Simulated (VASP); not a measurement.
# RbLuS2 (R-3m) in VASP: relaxation of the atoms with PBEsol

Aim: the relaxation of the atoms of RbLuS2 with PBEsol.

Program: VASP 6.6.1. These are calculated values, not measurements. Logs are shortened: lines on timing, memory, paths and dates and some standing lists are left out, and cuts for length are marked.

### 1 The cell of the first run

The structure is trigonal, space group R-3m (No. 166). Conventional cell: a = 3.915 Å, b = 3.915 Å, c = 22.505 Å, α = 90.00°, β = 90.00°, γ = 120.00°. Within 4.4 Å of Rb (site symmetry -3m) lie 6 S at 3.24 Å and 6 Rb at 3.92 Å and 6 Lu at 4.38 Å. Lu (site symmetry -3m) has 6 S at 2.68 Å within 3.5 Å. Within 3.5 Å of S (site symmetry 3m) lie 3 Lu at 2.68 Å and 3 Rb at 3.24 Å.

### 2 Relaxation of the atoms, PBEsol

File INCAR:

```
  ALGO = Normal
  EDIFF = 1E-6
  EDIFFG = -0.002
  ENCUT = 520
  GGA = PS
  IBRION = 2
  ISIF = 2
  ISMEAR = 0
  LASPH = True
  LCHARG = False
  LREAL = False
  LWAVE = False
  NELM = 100
  NSW = 50
  PREC = Accurate
  SIGMA = 0.01
```

File KPOINTS:

```
k-points
0
Gamma
  6 6 6
```

File POSCAR:

```
RbLuS2
1.0
    1.9575520170      1.1301931839      7.5016560834
   -1.9575520170      1.1301931839      7.5016560834
    0.0000000000     -2.2603863679      7.5016560834
Rb Lu S
1 1 2
Direct
    0.0000000000      0.0000000000      0.0000000000
    0.5000000000      0.5000000000      0.5000000000
    0.2302354638      0.2302354638      0.2302354638
    0.7697645362      0.7697645362      0.7697645362
```

Potentials or basis: VASP PAW PBE potentials, release 64 (Rb_sv, Lu, S).

Started as:

```sh
$ cat potpaw_PBE.64/Rb_sv/POTCAR potpaw_PBE.64/Lu/POTCAR potpaw_PBE.64/S/POTCAR > POTCAR
$ mpirun -np 1 vasp_std > vasp.out
```

OUTCAR:

```text
EDIFF = 1E-6
   EDIFFG = -0.002
   ENCUT = 520
   GGA = PS
   IBRION = 2
   ISIF = 2
   ISMEAR = 0
   LASPH = True
   LREAL = False
   NELM = 100
   NSW = 50
   PREC = Accurate

 ion  position               nearest neighbor table
   1  0.000  0.000  0.000-   4 3.24   3 3.24   4 3.24   4 3.24   3 3.24   3 3.24   2 4.38   2 4.38
                             2 4.38   2 4.38   2 4.38   2 4.38
   2  0.500  0.500  0.500-   3 2.68   4 2.68   3 2.68   3 2.68   4 2.68   4 2.68   1 4.38   1 4.38
                             1 4.38   1 4.38   1 4.38   1 4.38
   3  0.230  0.230  0.230-   2 2.68   2 2.68   2 2.68   1 3.24   1 3.24   1 3.24
   4  0.770  0.770  0.770-   2 2.68   2 2.68   2 2.68   1 3.24   1 3.24   1 3.24

  LATTYP: Found a trigonal (rhomboedric) cell.
 ALAT       =     7.8348063490
 COS(alpha) =     0.8751466830

  Lattice vectors:

 A1 = (   1.9575520170,   1.1301931839,   7.5016560834)
 A2 = (  -1.9575520170,   1.1301931839,   7.5016560834)
 A3 = (   0.0000000000,  -2.2603863679,   7.5016560834)

Analysis of symmetry for initial positions (statically):
=====================================================================
 Subroutine PRICEL returns:
 Original cell was already a primitive cell.

 Routine SETGRP: Setting up the symmetry group for a
 trigonal (rhombohedral) supercell.

 Subroutine GETGRP returns: Found 12 space group operations
 (whereof 12 operations were pure point group operations)
 out of a pool of 12 trial point group operations.

The static configuration has the point symmetry D_3d.

Analysis of symmetry for dynamics (positions and initial velocities):
=====================================================================
 Subroutine PRICEL returns:
 Original cell was already a primitive cell.

 Routine SETGRP: Setting up the symmetry group for a
 trigonal (rhombohedral) supercell.

 Subroutine GETGRP returns: Found 12 space group operations
 (whereof 12 operations were pure point group operations)
 out of a pool of 12 trial point group operations.

The dynamic configuration has the point symmetry D_3d.

 Subroutine INISYM returns: Found 12 space group operations
 (whereof 12 operations are pure point group operations),
 and found     1 'primitive' translations

----------------------------------------------------------------------------------------

[... 98 lines left out ...]
   EDIFFG = -.2E-02   stopping-criterion for IOM
   NSW    =     50    number of steps for IOM
   IBRION =      2    ionic relax: 0-MD 1-quasi-New 2-CG
   NFREE  =      1    steps in history (QN), initial steepest desc. (CG)
   ISIF   =      2    stress and relaxation
   ISYM   =      2    0-nonsym 1-usesym 2-fastsym
   POTIM  = 0.5000    time-step for ionic-motion
   TEBEG  =    0.0;   TEEND  =   0.0 temperature during run
   PSTRESS=    0.0 pullay stress
   NELECT =      46.0000    total number of electrons
   NUPDOWN=      -1.0000    fix difference up-down
   EMIN   =  10.00;   EMAX   =-10.00  energy-range for DOS
   EFERMI =   0.00;   METHOD = LEGACY
   ISMEAR =     0;   SIGMA  =   0.01  broadening in eV -4-tet -1-fermi 0-gaus
   EFERMI_NEDOS =   21; number of points for ismear=-14 and -15
   IALGO  =     38    algorithm
   IMIX   =      4    mixing-type and parameters
     AMIX     =   0.40;   BMIX     =  1.00
     AMIX_MAG =   1.60;   BMIX_MAG =  1.00
  volume/ion in A,a.u.               =      24.90       168.00
  Fermi-wavevector in a.u.,A,eV,Ry     =   1.265521  2.391488 21.790316  1.601543
  Thomas-Fermi vector in A             =   2.398770
   LORBIT       =      0    0 simple, 1 ext, 2 COOP (PROOUT), +10 PAW based schemes
   GGA     = PS    functional components
   LHFCALC =     F    Hartree Fock is set to
   AEXX    =    0.0000 exact exchange contribution
   IVDW    =     0    specifies the selected vdW correction
   LEPSILON=     F    determine dielectric tensor
   LRPA    =     F    only Hartree local field effects (RPA)
 conjugate gradient relaxation of ions
 non-spin polarized calculation
 Gauss-broadening in eV      SIGMA  =   0.01
  energy-cutoff  :      520.00
  volume of cell :       99.58
 maximum number of plane-waves:      2710
 NGX is ok and might be reduce to    60
   NGX = 29   NGY = 29   NGZ = 29

--------------------------------------- Ionic step        1  -------------------------------------------

 number of electron      45.9999997 magnetization

 Free energy of the ion-electron system (eV)
  ---------------------------------------------------
  ext. energy  EPLUGINS =         0.00000000
  ---------------------------------------------------
  free energy    TOTEN  =       -22.11471868 eV

  energy without entropy =      -22.11471868  energy(sigma->0) =      -22.11471868

------------------------ aborting loop because EDIFF is reached ----------------------------------------

  FORCE on cell =-STRESS in cart. coord.  units (eV):
  Direction    XX          YY          ZZ          XY          YZ          ZX
  --------------------------------------------------------------------------------------
  -------------------------------------------------------------------------------------
  Total        0.6456068      0.6456068      0.6941833      0.0000000     -0.0000000      0.0000000
  in kB       10.3873384     10.3873384     11.1688989      0.0000000     -0.0000000      0.0000000
  external PRESSURE =      10.6478585 kB  Pullay stress =       0.0000000 kB
[... 63 lines left out ...]
--------------------------------------- Ionic step        3  -------------------------------------------

 number of electron      45.9999997 magnetization

 Free energy of the ion-electron system (eV)
  ---------------------------------------------------
  ext. energy  EPLUGINS =         0.00000000
  ---------------------------------------------------
  free energy    TOTEN  =       -22.11585784 eV

  energy without entropy =      -22.11585784  energy(sigma->0) =      -22.11585784

 E-fermi :   2.1712     XC(G=0):  -9.6619

 val. band max:        2.0471642712   @ k =   0.0000   0.0000   0.0000
 cond. band min:       4.0709131974   @ k =   0.5000   0.5000   0.0000
 fundamental gap:      2.0237489262
 Fermi energy:         2.1711960252

 k-point     1 :       0.0000    0.0000    0.0000
  band No.  band energies     occupation
      1     -52.8571      2.00000
      2     -23.8986      2.00000
      3     -23.6084      2.00000
      4     -23.4895      2.00000
      5     -23.4895      2.00000
      6      -9.8504      2.00000
[... 709 lines left out ...]
     26       7.3439      0.00000
     27       7.9565      0.00000

 [... further k-points ...]
[... 5 lines left out ...]
  --------------------------------------------------------------------------------------
  -------------------------------------------------------------------------------------
  Total        0.5366741      0.5366741      0.5703991      0.0000000     -0.0000000     -0.0000000
  in kB        8.6346911      8.6346911      9.1773024      0.0000000     -0.0000000     -0.0000000
  external PRESSURE =       8.8155615 kB  Pullay stress =       0.0000000 kB
[... 19 lines left out ...]
  FREE ENERGIE OF THE ION-ELECTRON SYSTEM (eV)
  ---------------------------------------------------
  free  energy   TOTEN  =       -22.1158578392 eV

  energy  without entropy=      -22.1158578392  energy(sigma->0) =      -22.11585784

 reached required accuracy - stopping structural energy minimisation
```

CONTCAR:

```text
RbLuS2
   1.00000000000000
     1.9575520170000000    1.1301931838999999    7.5016560834000003
    -1.9575520170000000    1.1301931838999999    7.5016560834000003
     0.0000000000000000   -2.2603863678999998    7.5016560834000003
  Rb              Lu              S
     1     1     2
Direct
     0.0000000000000000    0.0000000000000000    0.0000000000000000
     0.5000000000000000    0.5000000000000000    0.5000000000000000
     0.2307162243493896    0.2307162243493896    0.2307162243493896
     0.7692837756506105    0.7692837756506105    0.7692837756506105

  0.00000000E+00  0.00000000E+00  0.00000000E+00
  0.00000000E+00  0.00000000E+00  0.00000000E+00
  0.00000000E+00  0.00000000E+00  0.00000000E+00
  0.00000000E+00  0.00000000E+00  0.00000000E+00
```

It took 12 min on 1 thread of Intel Xeon Platinum 8259CL at 2.50GHz (Skylake/Cascade Lake), shared host; peak memory 0.57 GiB.

Results:

| Quantity | Value |
| --- | --- |
| Free energy | -22.1159 eV |
| Energy gained by relaxing | 0.3 meV/atom |
| Ionic steps | 3 |
| Pressure after relaxing | 0.9 GPa |
| Band gap on the k mesh | 2.02 eV (least direct gap 2.87 eV) |

Step by step:
```csv
step,energy change (eV),largest force (eV/Å),pressure (GPa)
1,0.0000,0.1046,1.06
2,-0.0008,0.0558,0.98
3,-0.0011,0.0006,0.88
```

Final structure:
```
CELL_PARAMETERS angstrom
1.95755 1.13019 7.50166
-1.95755 1.13019 7.50166
0.00000 -2.26039 7.50166
ATOMIC_POSITIONS crystal
Rb 0.00000 0.00000 0.00000
Lu 0.50000 0.50000 0.50000
S 0.23072 0.23072 0.23072
S 0.76928 0.76928 0.76928
```

Caveat: the PAW data sets were made with another functional, which shifts forces and pressure a little; spin-orbit coupling is left out, which moves the levels of the heavy elements. A k mesh can miss the band edges.
